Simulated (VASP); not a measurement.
# Ta2Se (P4/nmm) in VASP: a series of runs

Ta2Se is run at these levels: PBEsol; tasks: single point, relaxation of cell and atoms.

Everything below comes from runs of VASP 6.6.1. Logs are shortened: lines on timing, memory, paths and dates and some standing lists are left out, and cuts for length are marked.

### 1 The cell of the first run

It takes space group P4/nmm (No. 129, tetragonal). The conventional cell has a = 3.358 Å, b = 3.358 Å, c = 9.846 Å, α = 90.00°, β = 90.00°, γ = 90.00°. Within 3.5 Å of Ta (site symmetry 4mm) lie 4 Se at 2.66 Å and 9 Ta at 2.88 to 3.36 Å. Within 3.7 Å of Ta (site symmetry 4mm) lie 13 Ta at 2.81 to 3.36 Å and 1 Se at 2.83 Å. Within 3.5 Å of Se (site symmetry 4mm) lie 5 Ta at 2.66 to 2.83 Å and 4 Se at 3.36 Å.

### 2 Single point, PBEsol

The input, INCAR:

```
SYSTEM = Ta2Se
PREC     = Accurate       ! precision mode
ENCUT    = 520            ! plane-wave cutoff, eV
EDIFF    = 1E-6           ! SCF threshold, eV
ISMEAR   = 0              ! smearing method
SIGMA    = 0.1            ! smearing width, eV
LREAL    = .False.        ! projectors in reciprocal space
LASPH    = .True.         ! aspherical terms in the spheres
NELM     = 100            ! most SCF steps
ALGO     = Normal         ! electronic algorithm
ISIF     = 2              ! what is computed and relaxed
LWAVE    = .False.        ! write WAVECAR
LCHARG   = .True.         ! write CHGCAR
GGA      = PS             ! functional
LELF     = .True.         ! ELF
LVHAR    = .True.       
NBANDS   = 37             ! bands
```

The input, KPOINTS:

```
regular mesh
0
Gamma
  10 10 4
  0 0 0
```

The input, POSCAR:

```
Ta2Se
1.0
    3.3575913455      0.0000000000      0.0000000000
    0.0000000000      3.3575913455      0.0000000000
    0.0000000000      0.0000000000      9.8460565681
Ta Se
4 2
Direct
    0.5000000000      0.0000000000      0.7584828794
    0.0000000000      0.5000000000      0.2415171206
    0.5000000000      0.0000000000      0.0762025114
    0.0000000000      0.5000000000      0.9237974886
    0.5000000000      0.0000000000      0.3636370901
    0.0000000000      0.5000000000      0.6363629099
```

Potentials or basis: VASP PAW PBE potentials, release 64 (Ta_pv, Se).

Launch:

```
cat potpaw_PBE.64/Ta_pv/POTCAR potpaw_PBE.64/Se/POTCAR > POTCAR
mpirun -np 1 vasp_std > vasp.out
```

OUTCAR:

```text
SYSTEM = Ta2Se
   PREC = Accurate
   ENCUT = 520
   EDIFF = 1E-6
   ISMEAR = 0
   LREAL = .False.
   LASPH = .True.
   NELM = 100
   ISIF = 2
   GGA = PS

 ion  position               nearest neighbor table
   1  0.500  0.000  0.758-   6 2.66   6 2.66   6 2.66   6 2.66   4 2.88   4 2.88   4 2.88   4 2.88
                             3 3.13
   2  0.000  0.500  0.242-   5 2.66   5 2.66   5 2.66   5 2.66   3 2.88   3 2.88   3 2.88   3 2.88
                             4 3.13
   3  0.500  0.000  0.076-   4 2.81   4 2.81   4 2.81   4 2.81   5 2.83   2 2.88   2 2.88   2 2.88
                             2 2.88   1 3.13
   4  0.000  0.500  0.924-   3 2.81   3 2.81   3 2.81   3 2.81   6 2.83   1 2.88   1 2.88   1 2.88
                             1 2.88   2 3.13
   5  0.500  0.000  0.364-   2 2.66   2 2.66   2 2.66   2 2.66   3 2.83
   6  0.000  0.500  0.636-   1 2.66   1 2.66   1 2.66   1 2.66   4 2.83

  LATTYP: Found a simple tetragonal cell.
 ALAT       =     3.3575913455
 C/A-ratio  =     2.9324761577

  Lattice vectors:

 A1 = (   3.3575913455,   0.0000000000,   0.0000000000)
 A2 = (   0.0000000000,   3.3575913455,   0.0000000000)
 A3 = (   0.0000000000,   0.0000000000,   9.8460565681)

Analysis of symmetry for initial positions (statically):
=====================================================================
 Subroutine PRICEL returns:
 Original cell was already a primitive cell.

 Routine SETGRP: Setting up the symmetry group for a
 simple tetragonal supercell.

 Subroutine GETGRP returns: Found 16 space group operations
 (whereof  8 operations were pure point group operations)
 out of a pool of 16 trial point group operations.

The static configuration has the point symmetry D_2d.
 The point group associated with its full space group is D_4h.

Analysis of symmetry for dynamics (positions and initial velocities):
=====================================================================
 Subroutine PRICEL returns:
 Original cell was already a primitive cell.

 Routine SETGRP: Setting up the symmetry group for a
 simple tetragonal supercell.

 Subroutine GETGRP returns: Found 16 space group operations
 (whereof  8 operations were pure point group operations)
 out of a pool of 16 trial point group operations.

The dynamic configuration has the point symmetry D_2d.
 The point group associated with its full space group is D_4h.

 Subroutine INISYM returns: Found 16 space group operations
 (whereof  8 operations are pure point group operations),
 and found     1 'primitive' translations

[... 103 lines left out ...]
   LREAL  =      F    real-space projection
   EDIFFG = 0.1E-04   stopping-criterion for IOM
   NSW    =      0    number of steps for IOM
   IBRION =     -1    ionic relax: 0-MD 1-quasi-New 2-CG
   NFREE  =      0    steps in history (QN), initial steepest desc. (CG)
   ISIF   =      2    stress and relaxation
   ISYM   =      2    0-nonsym 1-usesym 2-fastsym
   POTIM  = 0.5000    time-step for ionic-motion
   TEBEG  =    0.0;   TEEND  =   0.0 temperature during run
   PSTRESS=    0.0 pullay stress
   NELECT =      56.0000    total number of electrons
   NUPDOWN=      -1.0000    fix difference up-down
   EMIN   =  10.00;   EMAX   =-10.00  energy-range for DOS
   EFERMI =   0.00;   METHOD = LEGACY
   ISMEAR =     0;   SIGMA  =   0.10  broadening in eV -4-tet -1-fermi 0-gaus
   EFERMI_NEDOS =   21; number of points for ismear=-14 and -15
   IALGO  =     38    algorithm
   IMIX   =      4    mixing-type and parameters
     AMIX     =   0.40;   BMIX     =  1.00
     AMIX_MAG =   1.60;   BMIX_MAG =  1.00
  volume/ion in A,a.u.               =      18.50       124.84
  Fermi-wavevector in a.u.,A,eV,Ry     =   1.303261  2.462807 23.109360  1.698490
  Thomas-Fermi vector in A             =   2.434275
   LORBIT       =      0    0 simple, 1 ext, 2 COOP (PROOUT), +10 PAW based schemes
   GGA     = PS    functional components
   LHFCALC =     F    Hartree Fock is set to
   AEXX    =    0.0000 exact exchange contribution
   IVDW    =     0    specifies the selected vdW correction
   LEPSILON=     F    determine dielectric tensor
   LRPA    =     F    only Hartree local field effects (RPA)
 non-spin polarized calculation
 Gauss-broadening in eV      SIGMA  =   0.10
  energy-cutoff  :      520.00
  volume of cell :      111.00
 maximum number of plane-waves:      3020
 NGX is ok and might be reduce to    28
   NGX = 13   NGY = 13   NGZ = 37

 number of electron      55.9999994 magnetization

 Free energy of the ion-electron system (eV)
  ---------------------------------------------------
  ext. energy  EPLUGINS =         0.00000000
  ---------------------------------------------------
  free energy    TOTEN  =       -60.79262303 eV

  energy without entropy =      -60.77320354  energy(sigma->0) =      -60.78291329

 E-fermi :   6.3602     XC(G=0): -11.9525

 val. band max:        6.3587554649   @ k =   0.1000   0.0000   0.2500
 cond. band min:       6.3698037508   @ k =   0.4000   0.1000   0.0000
 fundamental gap:      0.0110482859
 Fermi energy:         6.3601827099

 k-point     1 :       0.0000    0.0000    0.0000
  band No.  band energies     occupation
      1     -28.5535      2.00000
      2     -28.5535      2.00000
      3     -28.5312      2.00000
      4     -28.5312      2.00000
      5     -28.4883      2.00000
      6     -28.4341      2.00000
[... 949 lines left out ...]
     36       9.1071      0.00000
     37       9.4711      0.00000

 [... further k-points ...]
[... 5 lines left out ...]
  --------------------------------------------------------------------------------------
  -------------------------------------------------------------------------------------
  Total        0.2176152      0.2176152      0.1871670      0.0000000      0.0000000     -0.0000000
  in kB        3.1411009      3.1411009      2.7016052      0.0000000      0.0000000     -0.0000000
  external PRESSURE =       2.9946023 kB  Pullay stress =       0.0000000 kB

 VOLUME and BASIS-vectors are now :
 -----------------------------------------------------------------------------
  energy-cutoff  :      520.00
  volume of cell :      111.00
      direct lattice vectors                 reciprocal lattice vectors
     3.357591345  0.000000000  0.000000000     0.297832552  0.000000000  0.000000000
     0.000000000  3.357591345  0.000000000     0.000000000  0.297832552  0.000000000
     0.000000000  0.000000000  9.846056568     0.000000000  0.000000000  0.101563503

 POSITION                                       TOTAL-FORCE (eV/Angst)
 -----------------------------------------------------------------------------------
      1.67880      0.00000      7.46807         0.000000      0.000000      0.017969
      0.00000      1.67880      2.37799         0.000000      0.000000     -0.017969
      1.67880      0.00000      0.75029         0.000000      0.000000     -0.010655
      0.00000      1.67880      9.09576        -0.000000      0.000000      0.010655
      1.67880      0.00000      3.58039        -0.000000      0.000000      0.039694
      0.00000      1.67880      6.26567         0.000000      0.000000     -0.039694
 -----------------------------------------------------------------------------------
    total drift:                                0.000000      0.000000      0.000000

  FREE ENERGIE OF THE ION-ELECTRON SYSTEM (eV)
  ---------------------------------------------------
  free  energy   TOTEN  =       -60.7926230314 eV

  energy  without entropy=      -60.7732035407  energy(sigma->0) =      -60.78291329
```

OSZICAR:

```text
N       E                     dE             d eps       ncg     rms          rms(c)
DAV:   1     0.513788863352E+03    0.51379E+03   -0.30095E+04  4662   0.151E+03
DAV:   2    -0.377167910515E+02   -0.55151E+03   -0.53827E+03  5286   0.429E+02
DAV:   3    -0.643395991330E+02   -0.26623E+02   -0.26089E+02  5857   0.830E+01
DAV:   4    -0.649425684032E+02   -0.60297E+00   -0.59828E+00  6036   0.118E+01
DAV:   5    -0.649539304477E+02   -0.11362E-01   -0.11343E-01  5934   0.143E+00    0.305E+01
DAV:   6    -0.620273137878E+02    0.29266E+01   -0.20970E+01  6266   0.285E+01    0.149E+01
DAV:   7    -0.616830727614E+02    0.34424E+00   -0.15029E+01  6209   0.153E+01    0.847E+00
DAV:   8    -0.607768971398E+02    0.90618E+00   -0.40511E+00  6014   0.126E+01    0.963E-01
DAV:   9    -0.607941354535E+02   -0.17238E-01   -0.25403E-01  5779   0.270E+00    0.570E-01
DAV:  10    -0.607929691839E+02    0.11663E-02   -0.10110E-02  6083   0.533E-01    0.210E-01
DAV:  11    -0.607926280527E+02    0.34113E-03   -0.11504E-03  6098   0.185E-01    0.723E-02
DAV:  12    -0.607926244804E+02    0.35722E-05   -0.12000E-04  5661   0.615E-02    0.186E-02
DAV:  13    -0.607926233943E+02    0.10862E-05   -0.98892E-06  6040   0.173E-02    0.527E-03
DAV:  14    -0.607926230314E+02    0.36290E-06   -0.72445E-07  3468   0.533E-03
   1 F= -.60792623E+02 E0= -.60782913E+02  d E =-.194195E-01
```

stdout:

```text
POSCAR found type information on POSCAR TaSe
 POSCAR found :  2 types and       6 ions
 scaLAPACK will be used
 -----------------------------------------------------------------------------
|                                                                             |
|                                                                             |
|     You enforced a specific xc type in the INCAR file but a different       |
|     I HOPE YOU KNOW WHAT YOU ARE DOING!                                     |
|                                                                             |
 -----------------------------------------------------------------------------

 LDA part: xc-table for (Slater+PW92), standard interpolation
 POSCAR, INCAR and KPOINTS ok, starting setup
 FFT: planning ... GRIDC
 FFT: planning ... GRID_SOFT
 FFT: planning ... GRID
 WAVECAR not read
 entering main loop
```

It took 4.7 min on 1 thread of Intel Xeon Platinum 8259CL at 2.50GHz (Skylake/Cascade Lake), shared host; peak memory 0.37 GiB.

Results:

```yaml
Free_energy: -60.7926 eV
Pressure: 0.3 GPa
Largest_force: 0.040 eV/Å
Band_gap_on_the_k_mesh: zero (band 28 reaches 6.56 eV, above the bottom of band 29 at 6.19 eV)
```

Forces in eV/Å, atoms in the order of the input:
```
Ta   0.000  0.000  0.018
Ta   0.000  0.000 -0.018
Ta   0.000  0.000 -0.011
Ta   0.000  0.000  0.011
Se   0.000  0.000  0.040
Se   0.000  0.000 -0.040
```

Levels at points of the mesh, in eV from the Fermi level:
```
           k point  band 25  band 26  band 27  band 28  band 29  band 30  band 31  band 32
(0.00, 0.00, 0.00)    -1.28    -0.18     0.19     0.19     0.39     0.39     0.69     1.36
(0.50, 0.00, 0.00)    -1.45    -1.45    -1.19    -1.19     0.61     0.61     1.30     1.30
(0.50, 0.50, 0.00)    -1.90    -1.90    -0.36    -0.36     1.29     1.29     2.78     2.78
(0.00, 0.00, 0.50)    -1.24    -0.18     0.19     0.19     0.37     0.37     0.68     0.83
(0.50, 0.00, 0.50)    -1.48    -1.48    -1.04    -1.04     0.78     0.78     1.52     1.52
(0.50, 0.50, 0.50)    -1.90    -1.90    -0.32    -0.32     0.76     0.76     2.86     2.86
```

Caveat: the PAW data sets were made with another functional, which shifts forces and pressure a little; spin-orbit coupling is left out, which moves the levels of the heavy elements.

(Part 1 of 2 ends here.)
